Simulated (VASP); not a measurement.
# LiGa (Fd-3m) in VASP: further runs

One crystal, LiGa, is run at these levels: r2SCAN; tasks: single point.

Program: VASP 6.6.1. These are calculated values, not measurements. Logs are shortened: lines on timing, memory, paths and dates and some standing lists are left out, and cuts for length are marked.

## Step 1: The structure

It takes space group Fd-3m (No. 227, cubic). Conventional cell: a = 6.212 Å, b = 6.212 Å, c = 6.212 Å, α = 90.00°, β = 90.00°, γ = 90.00°. Li (site symmetry -43m) is surrounded by 4 Li at 2.69 Å and 4 Ga at 2.69 Å. Ga (site symmetry -43m) has 4 Li at 2.69 Å and 4 Ga at 2.69 Å as nearest neighbours.

## Step 2: Single point, r2SCAN

The input, POSCAR:

```
LiGa
1.0
    0.0000000000      3.1062400100      3.1062400100
    3.1062400100      0.0000000000      3.1062400100
    3.1062400100      3.1062400100      0.0000000000
Li Ga
2 2
Direct
    0.5000000000      0.5000000000      0.5000000000
    0.7500000000      0.7500000000      0.7500000000
    0.0000000000      0.0000000000      0.0000000000
    0.2500000000      0.2500000000      0.2500000000
```

The input, INCAR.step1:

```
SYSTEM = LiGa
PREC = Accurate ; ENCUT = 520
ISMEAR = -1 ; SIGMA = 0.1
LREAL = .False. ; LASPH = .True.
NELM = 100 ; NBANDS = 24
GGA = PE ; ALGO = Normal
EDIFF = 1E-4 ; LWAVE = .True.
LCHARG = .False.
```

The input, INCAR.step2:

```
SYSTEM = LiGa
PREC = Accurate ; ENCUT = 520
EDIFF = 1E-6 ; ISMEAR = -1
SIGMA = 0.1 ; LREAL = .False.
LASPH = .True. ; NELM = 100
ALGO = Normal ; ISIF = 2
LWAVE = .False. ; LCHARG = .False.
METAGGA = R2SCAN ; LMIXTAU = .True.
NBANDS = 24 ; ISTART = 1
```

The input, KPOINTS:

```
Automatic mesh
0
Gamma
  9 9 9
  0 0 0
```

Potentials or basis: VASP PAW PBE potentials, release 64 (Li_sv, Ga_d).

Launch:

```sh
cat potpaw_PBE.64/Li_sv/POTCAR potpaw_PBE.64/Ga_d/POTCAR > POTCAR
cp INCAR.step1 INCAR
mpirun -np 1 vasp_std > vasp.out
cp INCAR.step2 INCAR
mpirun -np 1 vasp_std > vasp.out
```

OUTCAR:

```text
SYSTEM = LiGa
   PREC = Accurate
   ENCUT = 520
   EDIFF = 1E-6
   ISMEAR = -1
   LREAL = .False.
   LASPH = .True.
   NELM = 100
   ISIF = 2
   METAGGA = R2SCAN
   ISTART = 1

 ion  position               nearest neighbor table
   1  0.500  0.500  0.500-   4 2.69   4 2.69   4 2.69   4 2.69
   2  0.750  0.750  0.750-   3 2.69   3 2.69   3 2.69   3 2.69
   3  0.000  0.000  0.000-   2 2.69   2 2.69   2 2.69   4 2.69   4 2.69   4 2.69   4 2.69   2 2.69

   4  0.250  0.250  0.250-   3 2.69   3 2.69   3 2.69   1 2.69   1 2.69   1 2.69   3 2.69   1 2.69

  LATTYP: Found a face centered cubic cell.
 ALAT       =     6.2124800200

  Lattice vectors:

 A1 = (   0.0000000000,   3.1062400100,   3.1062400100)
 A2 = (   3.1062400100,   0.0000000000,   3.1062400100)
 A3 = (   3.1062400100,   3.1062400100,   0.0000000000)

Analysis of symmetry for initial positions (statically):
=====================================================================
 Subroutine PRICEL returns:
 Original cell was already a primitive cell.

 Routine SETGRP: Setting up the symmetry group for a
 face centered cubic supercell.

 Subroutine GETGRP returns: Found 48 space group operations
 (whereof 24 operations were pure point group operations)
 out of a pool of 48 trial point group operations.

The static configuration has the point symmetry T_d .
 The point group associated with its full space group is O_h .

Analysis of symmetry for dynamics (positions and initial velocities):
=====================================================================
 Subroutine PRICEL returns:
 Original cell was already a primitive cell.

 Routine SETGRP: Setting up the symmetry group for a
 face centered cubic supercell.

 Subroutine GETGRP returns: Found 48 space group operations
 (whereof 24 operations were pure point group operations)
 out of a pool of 48 trial point group operations.

The dynamic configuration has the point symmetry T_d .
 The point group associated with its full space group is O_h .

 Subroutine INISYM returns: Found 48 space group operations
 (whereof 24 operations are pure point group operations),
 and found     1 'primitive' translations

----------------------------------------------------------------------------------------

                                     Primitive cell

  volume of cell :      59.9425

  direct lattice vectors                    reciprocal lattice vectors
     0.000000000  3.106240010  3.106240010    -0.160966312  0.160966312  0.160966312
     3.106240010  0.000000000  3.106240010     0.160966312 -0.160966312  0.160966312
     3.106240010  3.106240010  0.000000000     0.160966312  0.160966312 -0.160966312

  length of vectors
     4.392886750  4.392886750  4.392886750     0.278801831  0.278801831  0.278801831

  position of ions in fractional coordinates (direct lattice)
     0.500000000  0.500000000  0.500000000
     0.750000000  0.750000000  0.750000000
     0.000000000  0.000000000  0.000000000
     0.250000000  0.250000000  0.250000000

  ion indices of the primitive-cell ions
   primitive index   ion index
                 1           1
                 2           2
                 3           3
                 4           4

----------------------------------------------------------------------------------------

 KPOINTS: Automatic mesh

Automatic generation of k-mesh.
 Grid dimensions read from file:
 generate k-points for:    9    9    9

 Generating k-lattice:

  Cartesian coordinates                     Fractional coordinates (reciprocal lattice)
    -0.017885146  0.017885146  0.017885146     0.111111111  0.000000000  0.000000000
     0.017885146 -0.017885146  0.017885146     0.000000000  0.111111111  0.000000000
     0.017885146  0.017885146 -0.017885146     0.000000000  0.000000000  0.111111111

  Length of vectors
     0.030977981  0.030977981  0.030977981

  Shift w.r.t. Gamma in fractional coordinates (k-lattice)
     0.000000000  0.000000000  0.000000000

 Subroutine IBZKPT returns following result:
 ===========================================

 Found     35 irreducible k-points:

 Following reciprocal coordinates:
            Coordinates               Weight
  0.000000  0.000000  0.000000      1.000000
  0.111111  0.000000  0.000000      8.000000
  0.222222  0.000000  0.000000      8.000000
  0.333333  0.000000  0.000000      8.000000
  0.444444  0.000000  0.000000      8.000000
  0.111111  0.111111  0.000000      6.000000
[... 16 lines left out ...]
 -0.333333  0.333333  0.000000     12.000000
  0.444444  0.444444  0.000000      6.000000
 [... further k-points ...]
   k-points           NKPTS =     35   k-points in BZ     NKDIM =     35   number of bands    NBANDS=     24
   number of dos      NEDOS =    301   number of ions     NIONS =      4
   total plane-waves  NPLWV =  46656
   dimension x,y,z NGX =    36 NGY =   36 NGZ =   36
   dimension x,y,z NGXF=    72 NGYF=   72 NGZF=   72
   ions per type =               2   2
   NGX,Y,Z   is equivalent  to a cutoff of  13.62, 13.62, 13.62 a.u.
   NGXF,Y,Z  is equivalent  to a cutoff of  27.25, 27.25, 27.25 a.u.
 SYSTEM =  LiGa
   PREC   = accura    normal or accurate (medium, high low for compatibility)
   ISTART =      1    job   : 0-new  1-cont  2-samecut
   ICHARG =      0    charge: 1-file 2-atom 10-const
   ISPIN  =      1    spin polarized calculation?
   LNONCOLLINEAR =      F non collinear calculations
   LSORBIT =      F    spin-orbit coupling
   LASPH  =      T    aspherical Exc in radial PAW
   ENCUT  =  520.0 eV  38.22 Ry    6.18 a.u.   8.17  8.17  8.17*2*pi/ulx,y,z
   NELM   =    100;   NELMIN=  2; NELMDL=  0     # of ELM steps
   EDIFF  = 0.1E-05   stopping-criterion for ELM
   LREAL  =      F    real-space projection
   EDIFFG = 0.1E-04   stopping-criterion for IOM
   NSW    =      0    number of steps for IOM
   IBRION =     -1    ionic relax: 0-MD 1-quasi-New 2-CG
   NFREE  =      0    steps in history (QN), initial steepest desc. (CG)
   ISIF   =      2    stress and relaxation
   ISYM   =      2    0-nonsym 1-usesym 2-fastsym
   POTIM  = 0.5000    time-step for ionic-motion
   TEBEG  =    0.0;   TEEND  =   0.0 temperature during run
   PSTRESS=    0.0 pullay stress
   NELECT =      32.0000    total number of electrons
   NUPDOWN=      -1.0000    fix difference up-down
   EMIN   =  10.00;   EMAX   =-10.00  energy-range for DOS
   EFERMI =   0.00;   METHOD = LEGACY
   ISMEAR =    -1;   SIGMA  =   0.10  broadening in eV -4-tet -1-fermi 0-gaus
   EFERMI_NEDOS =   21; number of points for ismear=-14 and -15
   IALGO  =     38    algorithm
   IMIX   =      4    mixing-type and parameters
     AMIX     =   0.40;   BMIX     =  1.00
     AMIX_MAG =   1.60;   BMIX_MAG =  1.00
  volume/ion in A,a.u.               =      14.99       101.13
  Fermi-wavevector in a.u.,A,eV,Ry     =   1.328046  2.509643 23.996683  1.763706
  Thomas-Fermi vector in A             =   2.457313
   LORBIT       =      0    0 simple, 1 ext, 2 COOP (PROOUT), +10 PAW based schemes
   METAGGA = R2SCAN    functional components
   LHFCALC =     F    Hartree Fock is set to
   AEXX    =    0.0000 exact exchange contribution
   IVDW    =     0    specifies the selected vdW correction
   LEPSILON=     F    determine dielectric tensor
   LRPA    =     F    only Hartree local field effects (RPA)
 non-spin polarized calculation
  energy-cutoff  :      520.00
  volume of cell :       59.94
 maximum number of plane-waves:      1639
 NGX is ok and might be reduce to    36
   NGX = 17   NGY = 17   NGZ = 17

 number of electron      31.9999996 magnetization

 Free energy of the ion-electron system (eV)
  ---------------------------------------------------
  ext. energy  EPLUGINS =         0.00000000
  ---------------------------------------------------
  free energy    TOTEN  =       -29.17343375 eV

  energy without entropy =      -29.15726465  energy(sigma->0) =      -29.16534920

 E-fermi :   5.4604     XC(G=0): -10.9168

 val. band max:        5.2695239816   @ k =   0.1111   0.0000   0.0000
 cond. band min:       5.5153350768   @ k =   0.4444   0.0000   0.0000
 fundamental gap:      0.2458110952
 Fermi energy:         5.4604008408

 k-point     1 :       0.0000    0.0000    0.0000
  band No.  band energies     occupation
      1     -43.8833      2.00000
      2     -43.8374      2.00000
      3     -10.7048      2.00000
      4     -10.7048      2.00000
      5     -10.7048      2.00000
      6     -10.6844      2.00000
[... 16 lines left out ...]
     23      10.2097      0.00000
     24      11.6001      0.00000

 k-point     2 :       0.1111    0.0000    0.0000
  band No.  band energies     occupation
      1     -43.8822      2.00000
      2     -43.8383      2.00000
      3     -10.7162      2.00000
      4     -10.7162      2.00000
      5     -10.7029      2.00000
      6     -10.6693      2.00000
[... 16 lines left out ...]
     23      10.4226      0.00000
     24      11.9785      0.00000

 k-point     3 :       0.2222    0.0000    0.0000
  band No.  band energies     occupation
      1     -43.8793      2.00000
      2     -43.8411      2.00000
      3     -10.7266      2.00000
      4     -10.7265      2.00000
      5     -10.6986      2.00000
      6     -10.6514      2.00000
[... 16 lines left out ...]
     23      10.7640      0.00000
     24      13.4391      0.00000
[... 514 lines left out ...]
 k-point    23 :      -0.3333    0.3333    0.0000
  band No.  band energies     occupation
      1     -43.8657      2.00000
      2     -43.8543      2.00000
      3     -10.7605      2.00000
      4     -10.7416      2.00000
      5     -10.6672      2.00000
      6     -10.5800      2.00000
[... 16 lines left out ...]
     23      13.5857      0.00000
     24      17.2913      0.00000

 k-point    24 :       0.4444    0.4444    0.0000
  band No.  band energies     occupation
      1     -43.8640      2.00000
      2     -43.8560      2.00000
      3     -10.7329      2.00000
      4     -10.7329      2.00000
      5     -10.6970      2.00000
      6     -10.6541      2.00000
[... 16 lines left out ...]
     23      14.8565      0.00000
     24      15.5585      0.00000

 [... further k-points ...]

------------------------ aborting loop because EDIFF is reached ----------------------------------------

  FORCE on cell =-STRESS in cart. coord.  units (eV):
  Direction    XX          YY          ZZ          XY          YZ          ZX
  --------------------------------------------------------------------------------------
  -------------------------------------------------------------------------------------
  Total       -0.4497124     -0.4497124     -0.4497124      0.0000000      0.0000000     -0.0000000
  in kB      -12.0201653    -12.0201653    -12.0201653      0.0000000      0.0000000     -0.0000000
  external PRESSURE =     -12.0201653 kB  Pullay stress =       0.0000000 kB

 VOLUME and BASIS-vectors are now :
 -----------------------------------------------------------------------------
  energy-cutoff  :      520.00
  volume of cell :       59.94
      direct lattice vectors                 reciprocal lattice vectors
     0.000000000  3.106240010  3.106240010    -0.160966312  0.160966312  0.160966312
     3.106240010  0.000000000  3.106240010     0.160966312 -0.160966312  0.160966312
     3.106240010  3.106240010  0.000000000     0.160966312  0.160966312 -0.160966312

 POSITION                                       TOTAL-FORCE (eV/Angst)
 -----------------------------------------------------------------------------------
      3.10624      3.10624      3.10624        -0.000000      0.000000     -0.000000
      4.65936      4.65936      4.65936        -0.000000      0.000000     -0.000000
      0.00000      0.00000      0.00000         0.000000      0.000000      0.000000
      1.55312      1.55312      1.55312        -0.000000     -0.000000     -0.000000
 -----------------------------------------------------------------------------------
    total drift:                                0.000000      0.000000      0.000000

  FREE ENERGIE OF THE ION-ELECTRON SYSTEM (eV)
  ---------------------------------------------------
  free  energy   TOTEN  =       -29.1734337550 eV

  energy  without entropy=      -29.1572646494  energy(sigma->0) =      -29.16534920
```

Wall time 2.4 min (1 thread of Intel Xeon Platinum 8488C (Sapphire Rapids), shared host); peak memory 0.23 GiB.

Results:

```
Free energy            : -29.1734 eV
Band gap on the k mesh : none (metal or under the smearing width)
```

Levels at points of the mesh, in eV from the Fermi level:
```csv
k point,band 12,band 13,band 14,band 15,band 16,band 17,band 18,band 19,band 20,band 21
"(0.00, 0.00, 0.00)",-15.87,-11.06,0.36,0.36,0.36,0.74,0.95,0.95,0.95,4.75
```

Caveat: the cutoff is under 1.25 times the usual one of these potentials, so pressure, stress and relaxed cells hold a basis-set (Pulay) error; the PAW data sets were made with another functional, which shifts forces and pressure a little.

## Step 3: Single point, r2SCAN

This run uses another cell than the first one, of 15.28 Å³/atom, 1.020 times its volume.

The input, POSCAR:

```
LiGa
1.0
    0.0000000000      3.1264109600      3.1264109600
    3.1264109600      0.0000000000      3.1264109600
    3.1264109600      3.1264109600      0.0000000000
Li Ga
2 2
Direct
    0.5000000000      0.5000000000      0.5000000000
    0.7500000000      0.7500000000      0.7500000000
    0.0000000000      0.0000000000      0.0000000000
    0.2500000000      0.2500000000      0.2500000000
```

The input, INCAR.step1:

```
SYSTEM = LiGa
ALGO = Normal
EDIFF = 1E-4
ENCUT = 520
GGA = PE
ISMEAR = -1
LASPH = .TRUE.
LCHARG = .FALSE.
LREAL = .FALSE.
LWAVE = .TRUE.
NBANDS = 24
NELM = 100
PREC = Accurate
SIGMA = 0.1
```

The input, INCAR.step2:

```
SYSTEM = LiGa
ALGO = Normal
EDIFF = 1E-6
ENCUT = 520
ISIF = 2
ISMEAR = -1
ISTART = 1
LASPH = .TRUE.
LCHARG = .FALSE.
LMIXTAU = .TRUE.
LREAL = .FALSE.
LWAVE = .FALSE.
METAGGA = R2SCAN
NBANDS = 24
NELM = 100
PREC = Accurate
SIGMA = 0.1
```

The input, KPOINTS:

```
k-points
0
G
  9 9 9
  0 0 0
```

Potentials or basis: VASP PAW PBE potentials, release 64 (Li_sv, Ga_d).

Launch:

```sh
cat potpaw_PBE.64/Li_sv/POTCAR potpaw_PBE.64/Ga_d/POTCAR > POTCAR
cp INCAR.step1 INCAR
mpirun -np 1 vasp_std > vasp.out
cp INCAR.step2 INCAR
mpirun -np 1 vasp_std > vasp.out
```

It took 2.6 min on 1 thread of Intel Xeon Platinum 8488C (Sapphire Rapids), shared host; peak memory 0.23 GiB.

The run converged. Its results:

```
Free energy            : -29.1625 eV
Band gap on the k mesh : none (metal or under the smearing width)
```

Levels at points of the mesh, in eV from the Fermi level:
| k point | band 13 | band 14 | band 15 | band 16 | band 17 | band 18 | band 19 | band 20 |
| --- | --- | --- | --- | --- | --- | --- | --- | --- |
| (0.00, 0.00, 0.00) | -10.92 | 0.39 | 0.39 | 0.39 | 0.62 | 0.98 | 0.98 | 0.98 |

Caveat: the cutoff is under 1.25 times the usual one of these potentials, so pressure, stress and relaxed cells hold a basis-set (Pulay) error; the PAW data sets were made with another functional, which shifts forces and pressure a little.

## Step 4: Single point, r2SCAN

This run uses another cell than the first one, of 15.57 Å³/atom, 1.039 times its volume.

The input, POSCAR:

```
LiGa
1.0
    0.0000000000      3.1463249400      3.1463249400
    3.1463249400      0.0000000000      3.1463249400
    3.1463249400      3.1463249400      0.0000000000
Li Ga
2 2
Direct
    0.5000000000      0.5000000000      0.5000000000
    0.7500000000      0.7500000000      0.7500000000
    0.0000000000      0.0000000000      0.0000000000
    0.2500000000      0.2500000000      0.2500000000
```

The input, INCAR.step1:

```
PREC = Accurate
ENCUT = 520
ISMEAR = -1
SIGMA = 0.1
LREAL = False
LASPH = True
NELM = 60
NBANDS = 24
GGA = PE
ALGO = Normal
EDIFF = 1E-4
LWAVE = True
LCHARG = False
```

The input, INCAR.step2:

```
PREC = Accurate
ENCUT = 520
EDIFF = 1E-6
ISMEAR = -1
SIGMA = 0.1
LREAL = False
LASPH = True
NELM = 60
ALGO = Normal
ISIF = 2
LWAVE = False
LCHARG = False
METAGGA = R2SCAN
LMIXTAU = True
NBANDS = 24
ISTART = 1
```

The input, KPOINTS:

```
Automatic mesh
0
Gamma
  9 9 9
```

Launch:

```sh
cat potpaw_PBE.64/Li_sv/POTCAR potpaw_PBE.64/Ga_d/POTCAR > POTCAR
cp INCAR.step1 INCAR
mpirun -np 1 vasp_std > vasp.out
cp INCAR.step2 INCAR
mpirun -np 1 vasp_std > vasp.out
```

Run time: 2.9 min. Hardware: 1 thread of Intel Xeon Platinum 8488C (Sapphire Rapids), shared host; peak memory 0.23 GiB.

Results (log left out):

* Free energy: -29.1465 eV
* Band gap on the k mesh: none (metal or under the smearing width)

Levels at points of the mesh, in eV from the Fermi level:
```csv
k point,band 14,band 15,band 16,band 17,band 18,band 19
"(0.00, 0.00, 0.00)",0.41,0.41,0.41,0.50,1.01,1.01
```

Caveat: the cutoff is under 1.25 times the usual one of these potentials, so pressure, stress and relaxed cells hold a basis-set (Pulay) error; the PAW data sets were made with another functional, which shifts forces and pressure a little.

## Step 5: The runs side by side

```csv
cell,gap on the mesh (eV)
"Fd-3m, 14.99 Å³/atom",none
"Fd-3m, 15.28 Å³/atom",none
"Fd-3m, 15.57 Å³/atom",none
```

Alike in all rows: task single point; level r2SCAN; potentials or basis VASP PAW PBE potentials, release 64 (Li_sv, Ga_d); no spin polarisation; k mesh 9 × 9 × 9; cutoff (eV) 520; smearing fermi-dirac 0.1 eV.

Every run on the cell as given and a fine mesh finds a metal.

Caveats: the cutoff is under 1.25 times the usual one of these potentials, so pressure, stress and relaxed cells hold a basis-set (Pulay) error; the PAW data sets were made with another functional, which shifts forces and pressure a little.

Total energies depend on the potentials used, so only differences within one code and one set of settings carry meaning.
